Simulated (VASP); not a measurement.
# NbSiPt (Pnma) in VASP: single point with r2SCAN

Aim: the single point of NbSiPt with r2SCAN.

Everything below comes from runs of VASP 6.6.1. Logs are shortened: lines on timing, memory, paths and dates and some standing lists are left out, and cuts for length are marked.

**1. The cell of the first run**

It takes space group Pnma (No. 62, orthorhombic). Conventional cell: a = 6.587 Å, b = 3.896 Å, c = 7.533 Å, α = 90.00°, β = 90.00°, γ = 90.00°. Within 3.6 Å of Nb (site symmetry m) lie 5 Si at 2.71 to 2.85 Å and 6 Pt at 2.96 to 3.17 Å and 4 Nb at 3.14 to 3.55 Å. Si (site symmetry m) has 4 Pt at 2.44 to 2.54 Å and 5 Nb at 2.71 to 2.85 Å within 3.2 Å. Pt (site symmetry m) has 4 Si at 2.44 to 2.54 Å and 6 Nb at 2.96 to 3.17 Å and 2 Pt at 2.99 Å within 3.2 Å.

**2. Single point, r2SCAN**

The input, POSCAR:

```
NbSiPt
1.0
    6.5873922500      0.0000000000      0.0000000000
    0.0000000000      3.8958579800      0.0000000000
    0.0000000000      0.0000000000      7.5334272100
Nb Si Pt
4 4 4
Direct
    0.0255383330      0.2500000000      0.1618172797
    0.4744616670      0.7500000000      0.6618172797
    0.5255383330      0.2500000000      0.3381827203
    0.9744616670      0.7500000000      0.8381827203
    0.7731196883      0.2500000000      0.6249122148
    0.7268803117      0.7500000000      0.1249122148
    0.2731196883      0.2500000000      0.8750877852
    0.2268803117      0.7500000000      0.3750877852
    0.1531649998      0.2500000000      0.5681838619
    0.3468350002      0.7500000000      0.0681838619
    0.6531649998      0.2500000000      0.9318161381
    0.8468350002      0.7500000000      0.4318161381
```

The input, INCAR.step1:

```
PREC = Accurate
ENCUT = 520
ISMEAR = -1
SIGMA = 0.1
LREAL = False
LASPH = True
NELM = 60
NBANDS = 66
GGA = PE
ALGO = Normal
EDIFF = 1E-4
LWAVE = True
LCHARG = False
```

The input, INCAR.step2:

```
PREC = Accurate
ENCUT = 520
EDIFF = 1E-6
ISMEAR = -1
SIGMA = 0.1
LREAL = False
LASPH = True
NELM = 60
ALGO = Normal
ISIF = 2
LWAVE = False
LCHARG = False
METAGGA = R2SCAN
LMIXTAU = True
NBANDS = 66
ISTART = 1
```

The input, KPOINTS:

```
Automatic mesh
0
Gamma
  5 9 5
```

Potentials or basis: VASP PAW PBE potentials, release 64 (Nb_sv, Si, Pt).

The run is started by

```sh
> cat potpaw_PBE.64/Nb_sv/POTCAR potpaw_PBE.64/Si/POTCAR potpaw_PBE.64/Pt/POTCAR > POTCAR
> cp INCAR.step1 INCAR
> mpirun -np 1 vasp_std > vasp.out
> cp INCAR.step2 INCAR
> mpirun -np 1 vasp_std > vasp.out
```

OUTCAR:

```text
PREC = Accurate
   ENCUT = 520
   EDIFF = 1E-6
   ISMEAR = -1
   LREAL = False
   LASPH = True
   NELM = 60
   ISIF = 2
   METAGGA = R2SCAN
   ISTART = 1

 ion  position               nearest neighbor table
   1  0.026  0.250  0.162-   7 2.71   6 2.78   6 2.78   8 2.85   8 2.85  10 2.96  10 2.96  11 3.00
                            12 3.05  12 3.05   9 3.17
   2  0.474  0.750  0.662-   8 2.71   5 2.78   5 2.78   7 2.85   7 2.85   9 2.96   9 2.96  12 3.00
                            11 3.05  11 3.05  10 3.17
   3  0.526  0.250  0.338-   5 2.71   8 2.78   8 2.78   6 2.85   6 2.85  12 2.96  12 2.96   9 3.00
                            10 3.05  10 3.05  11 3.17
   4  0.974  0.750  0.838-   6 2.71   7 2.78   7 2.78   5 2.85   5 2.85  11 2.96  11 2.96  10 3.00
                             9 3.05   9 3.05  12 3.17
   5  0.773  0.250  0.625-  11 2.44  12 2.48  12 2.48   9 2.54   3 2.71   2 2.78   2 2.78   4 2.85
                             4 2.85
   6  0.727  0.750  0.125-  12 2.44  11 2.48  11 2.48  10 2.54   4 2.71   1 2.78   1 2.78   3 2.85
                             3 2.85
   7  0.273  0.250  0.875-   9 2.44  10 2.48  10 2.48  11 2.54   1 2.71   4 2.78   4 2.78   2 2.85
                             2 2.85
   8  0.227  0.750  0.375-  10 2.44   9 2.48   9 2.48  12 2.54   2 2.71   3 2.78   3 2.78   1 2.85
                             1 2.85
   9  0.153  0.250  0.568-   7 2.44   8 2.48   8 2.48   5 2.54   2 2.96   2 2.96  12 2.99  12 2.99
                             3 3.00   4 3.05   4 3.05   1 3.17
  10  0.347  0.750  0.068-   8 2.44   7 2.48   7 2.48   6 2.54   1 2.96   1 2.96  11 2.99  11 2.99
                             4 3.00   3 3.05   3 3.05   2 3.17
  11  0.653  0.250  0.932-   5 2.44   6 2.48   6 2.48   7 2.54   4 2.96   4 2.96  10 2.99  10 2.99
                             1 3.00   2 3.05   2 3.05   3 3.17
  12  0.847  0.750  0.432-   6 2.44   5 2.48   5 2.48   8 2.54   3 2.96   3 2.96   9 2.99   9 2.99
                             2 3.00   1 3.05   1 3.05   4 3.17

  LATTYP: Found a simple orthorhombic cell.
 ALAT       =     3.8958579800
 B/A-ratio  =     1.6908707360
 C/A-ratio  =     1.9337017029

  Lattice vectors:

 A1 = (   0.0000000000,  -3.8958579800,   0.0000000000)
 A2 = (   6.5873922500,   0.0000000000,   0.0000000000)
 A3 = (   0.0000000000,   0.0000000000,   7.5334272100)

Analysis of symmetry for initial positions (statically):
=====================================================================
 Subroutine PRICEL returns:
 Original cell was already a primitive cell.

 Routine SETGRP: Setting up the symmetry group for a
 simple orthorhombic supercell.

 Subroutine GETGRP returns: Found  8 space group operations
 (whereof  2 operations were pure point group operations)
 out of a pool of  8 trial point group operations.

The static configuration has the point symmetry S_2 .
 The point group associated with its full space group is D_2h.

Analysis of symmetry for dynamics (positions and initial velocities):
=====================================================================
 Subroutine PRICEL returns:
 Original cell was already a primitive cell.

 Routine SETGRP: Setting up the symmetry group for a
 simple orthorhombic supercell.

 Subroutine GETGRP returns: Found  8 space group operations
 (whereof  2 operations were pure point group operations)
 out of a pool of  8 trial point group operations.

The dynamic configuration has the point symmetry S_2 .
 The point group associated with its full space group is D_2h.

 Subroutine INISYM returns: Found  8 space group operations
 (whereof  2 operations are pure point group operations),
 and found     1 'primitive' translations

----------------------------------------------------------------------------------------

                                     Primitive cell

  volume of cell :     193.3344

  direct lattice vectors                    reciprocal lattice vectors
     6.587392250  0.000000000  0.000000000     0.151805140  0.000000000  0.000000000
     0.000000000  3.895857980  0.000000000     0.000000000  0.256682868  0.000000000
     0.000000000  0.000000000  7.533427210     0.000000000  0.000000000  0.132741709

  length of vectors
     6.587392250  3.895857980  7.533427210     0.151805140  0.256682868  0.132741709

  position of ions in fractional coordinates (direct lattice)
     0.025538333  0.250000000  0.161817280
     0.474461667  0.750000000  0.661817280
[... 38 lines left out ...]
     0.000000000  0.028520319  0.000000000     0.000000000  0.111111111  0.000000000
     0.000000000  0.000000000  0.026548342     0.000000000  0.000000000  0.200000000

  Length of vectors
     0.030361028  0.028520319  0.026548342

  Shift w.r.t. Gamma in fractional coordinates (k-lattice)
     0.000000000  0.000000000  0.000000000

 Subroutine IBZKPT returns following result:
 ===========================================

 Found     45 irreducible k-points:

 Following reciprocal coordinates:
            Coordinates               Weight
  0.000000  0.000000  0.000000      1.000000
  0.200000  0.000000  0.000000      2.000000
  0.400000  0.000000  0.000000      2.000000
  0.000000  0.111111  0.000000      2.000000
  0.200000  0.111111  0.000000      4.000000
  0.400000  0.111111  0.000000      4.000000
[... 16 lines left out ...]
  0.200000  0.222222  0.200000      8.000000
  0.400000  0.222222  0.200000      8.000000
 [... further k-points ...]
   k-points           NKPTS =     45   k-points in BZ     NKDIM =     45   number of bands    NBANDS=     66
   number of dos      NEDOS =    301   number of ions     NIONS =     12
   total plane-waves  NPLWV =  84000
   dimension x,y,z NGX =    50 NGY =   30 NGZ =   56
   dimension x,y,z NGXF=   100 NGYF=   60 NGZF=  112
   ions per type =               4   4   4
   NGX,Y,Z   is equivalent  to a cutoff of  12.62, 12.80, 12.36 a.u.
   NGXF,Y,Z  is equivalent  to a cutoff of  25.24, 25.60, 24.72 a.u.
 SYSTEM =  unknown system
   PREC   = accura    normal or accurate (medium, high low for compatibility)
   ISTART =      1    job   : 0-new  1-cont  2-samecut
   ICHARG =      0    charge: 1-file 2-atom 10-const
   ISPIN  =      1    spin polarized calculation?
   LNONCOLLINEAR =      F non collinear calculations
   LSORBIT =      F    spin-orbit coupling
   LASPH  =      T    aspherical Exc in radial PAW
   ENCUT  =  520.0 eV  38.22 Ry    6.18 a.u.  12.25  7.24 14.01*2*pi/ulx,y,z
   NELM   =     60;   NELMIN=  2; NELMDL=  0     # of ELM steps
   EDIFF  = 0.1E-05   stopping-criterion for ELM
   LREAL  =      F    real-space projection
   EDIFFG = 0.1E-04   stopping-criterion for IOM
   NSW    =      0    number of steps for IOM
   IBRION =     -1    ionic relax: 0-MD 1-quasi-New 2-CG
   NFREE  =      0    steps in history (QN), initial steepest desc. (CG)
   ISIF   =      2    stress and relaxation
   ISYM   =      2    0-nonsym 1-usesym 2-fastsym
   POTIM  = 0.5000    time-step for ionic-motion
   TEBEG  =    0.0;   TEEND  =   0.0 temperature during run
   PSTRESS=    0.0 pullay stress
   NELECT =     108.0000    total number of electrons
   NUPDOWN=      -1.0000    fix difference up-down
   EMIN   =  10.00;   EMAX   =-10.00  energy-range for DOS
   EFERMI =   0.00;   METHOD = LEGACY
   ISMEAR =    -1;   SIGMA  =   0.10  broadening in eV -4-tet -1-fermi 0-gaus
   EFERMI_NEDOS =   21; number of points for ismear=-14 and -15
   IALGO  =     38    algorithm
   IMIX   =      4    mixing-type and parameters
     AMIX     =   0.40;   BMIX     =  1.00
     AMIX_MAG =   1.60;   BMIX_MAG =  1.00
  volume/ion in A,a.u.               =      16.11       108.72
  Fermi-wavevector in a.u.,A,eV,Ry     =   1.348279  2.547877 24.733425  1.817855
  Thomas-Fermi vector in A             =   2.475961
   LORBIT       =      0    0 simple, 1 ext, 2 COOP (PROOUT), +10 PAW based schemes
   METAGGA = R2SCAN    functional components
   LHFCALC =     F    Hartree Fock is set to
   AEXX    =    0.0000 exact exchange contribution
   IVDW    =     0    specifies the selected vdW correction
   LEPSILON=     F    determine dielectric tensor
   LRPA    =     F    only Hartree local field effects (RPA)
 non-spin polarized calculation
  energy-cutoff  :      520.00
  volume of cell :      193.33
 maximum number of plane-waves:      5223
 NGX is ok and might be reduce to    50
   NGX = 25   NGY = 15   NGZ = 29

 number of electron     107.9999993 magnetization

 Free energy of the ion-electron system (eV)
  ---------------------------------------------------
  ext. energy  EPLUGINS =         0.00000000
  ---------------------------------------------------
  free energy    TOTEN  =      -350.51214717 eV

  energy without entropy =     -350.29375408  energy(sigma->0) =     -350.40295062

 E-fermi :  11.1008     XC(G=0): -13.3057

 val. band max:       11.0877301871   @ k =   0.2000   0.1111   0.4000
 cond. band min:      11.1013622469   @ k =   0.4000   0.4444   0.4000
 fundamental gap:      0.0136320598
 Fermi energy:        11.1008002391

 k-point     1 :       0.0000    0.0000    0.0000
  band No.  band energies     occupation
      1     -46.2536      2.00000
      2     -46.2454      2.00000
      3     -46.2152      2.00000
      4     -46.2075      2.00000
      5     -21.6718      2.00000
      6     -21.6713      2.00000
[... 1645 lines left out ...]
     65      14.0611      0.00000
     66      14.2025      0.00000

 [... further k-points ...]

------------------------ aborting loop because EDIFF is reached ----------------------------------------

  FORCE on cell =-STRESS in cart. coord.  units (eV):
  Direction    XX          YY          ZZ          XY          YZ          ZX
  --------------------------------------------------------------------------------------
  -------------------------------------------------------------------------------------
  Total      -13.5908208    -14.2242340    -14.4401255      0.0000000      0.0000000      0.0000000
  in kB     -112.6281705   -117.8773143   -119.6664241      0.0000000      0.0000000      0.0000000
  external PRESSURE =    -116.7239696 kB  Pullay stress =       0.0000000 kB

 VOLUME and BASIS-vectors are now :
 -----------------------------------------------------------------------------
  energy-cutoff  :      520.00
  volume of cell :      193.33
      direct lattice vectors                 reciprocal lattice vectors
     6.587392250  0.000000000  0.000000000     0.151805140  0.000000000  0.000000000
     0.000000000  3.895857980  0.000000000     0.000000000  0.256682868  0.000000000
     0.000000000  0.000000000  7.533427210     0.000000000  0.000000000  0.132741709

 POSITION                                       TOTAL-FORCE (eV/Angst)
 -----------------------------------------------------------------------------------
      0.16823      0.97396      1.21904         0.000914     -0.000000     -0.007533
      3.12547      2.92189      4.98575        -0.000914      0.000000     -0.007533
      3.46193      0.97396      2.54767         0.000914      0.000000      0.007533
      6.41916      2.92189      6.31439        -0.000914      0.000000      0.007533
      5.09284      0.97396      4.70773        -0.008137      0.000000      0.003373
      4.78825      2.92189      0.94102         0.008137     -0.000000      0.003373
      1.79915      0.97396      6.59241        -0.008137      0.000000     -0.003373
      1.49455      2.92189      2.82570         0.008137      0.000000     -0.003373
      1.00896      0.97396      4.28037         0.006185     -0.000000      0.006186
      2.28474      2.92189      0.51366        -0.006185     -0.000000      0.006186
      4.30265      0.97396      7.01977         0.006185      0.000000     -0.006186
      5.57843      2.92189      3.25306        -0.006185      0.000000     -0.006186
 -----------------------------------------------------------------------------------
    total drift:                                0.000000      0.000000     -0.000000

  FREE ENERGIE OF THE ION-ELECTRON SYSTEM (eV)
  ---------------------------------------------------
  free  energy   TOTEN  =      -350.5121471687 eV

  energy  without entropy=     -350.2937540801  energy(sigma->0) =     -350.40295062
```

Wall time 18 min (1 thread of Intel Xeon 6975P-C (Granite Rapids), shared host); peak memory 0.6 GiB.

What came out:

- Free energy: -350.5121 eV
- Pressure: -11.7 GPa
- Largest force: 0.009 eV/Å
- Band gap on the k mesh: zero (bands 54 and 55 overlap by 0.47 eV)

Forces in eV/Å, atoms in the order of the input:
```
Nb   0.001  0.000 -0.008
Nb  -0.001  0.000 -0.008
Nb   0.001  0.000  0.008
Nb  -0.001  0.000  0.008
Si  -0.008  0.000  0.003
Si   0.008  0.000  0.003
Si  -0.008  0.000 -0.003
Si   0.008  0.000 -0.003
Pt   0.006  0.000  0.006
Pt  -0.006  0.000  0.006
Pt   0.006  0.000 -0.006
Pt  -0.006  0.000 -0.006
```

Caveat: the cell stands under tension; the PAW data sets were made with another functional, which shifts forces and pressure a little; spin-orbit coupling is left out, which moves the levels of the heavy elements.
